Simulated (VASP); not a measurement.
The system is SrSi3Au.

```
Au Sr Si
1.0
    -2.21381    2.21381    4.95485
     2.21381   -2.21381    4.95485
     2.21381    2.21381   -4.95485
Au Sr Si
1 1 3
Direct
  0.63324 0.63324 0.00000
  0.99907 0.99907 0.00000
  0.75583 0.25583 0.50000
  0.25583 0.75583 0.50000
  0.37854 0.37854 0.00000
```

The cell is a database's computed one.

- Program: VASP 6.6.1
- Task: relaxation of cell and atoms
- Functional: PW91
- Potentials or basis: VASP PAW PBE potentials, release 64 (Au, Sr_sv, Si)
- Cutoff: 600 eV
- k mesh: 9 × 9 × 9
- Occupations: fermi-dirac, width 0.05 eV
- Spin: no spin polarisation

At the start: pressure 1.8 GPa; volume 19.43 Å³/atom.

Where does the relaxation end?

Over 6 steps the energy falls by 2.5 meV/atom and the volume is 19.83 Å³/atom (+2.1 %); space group I4mm (No. 107, to 0.05 Å).

The path:
```
step  energy change (eV)  largest force (eV/Å)  pressure (GPa)  volume (Å³)
   1              0.0000                0.1115            1.81        97.13
   2             -0.0088                0.0151           -0.89       100.24
   3             -0.0117                0.0268           -0.03        99.18
   4             -0.0121                0.0309           -0.02        99.17
   5             -0.0124                0.0398            0.00        99.15
   6             -0.0125                0.0123           -0.01        99.14
```

Final structure:
```
CELL_PARAMETERS angstrom
-2.22201 2.22201 5.01967
2.22201 -2.22201 5.01967
2.22201 2.22201 -5.01967
ATOMIC_POSITIONS crystal
Au 0.63217 0.63217 0.00000
Sr 0.99918 0.99918 0.00000
Si 0.75598 0.25598 0.50000
Si 0.25598 0.75598 0.50000
Si 0.37919 0.37919 0.00000
```

Caveat: the PAW data sets were made with another functional, which shifts forces and pressure a little.

Cost: the PW91 cell relaxation behind this (5 atoms in its input) took 6.9 min (wall time) on one MPI rank of Intel Xeon 6975P-C (Granite Rapids). Command: `mpirun -np 1 vasp_std > vasp.out`. The host was shared, so the time is rough.
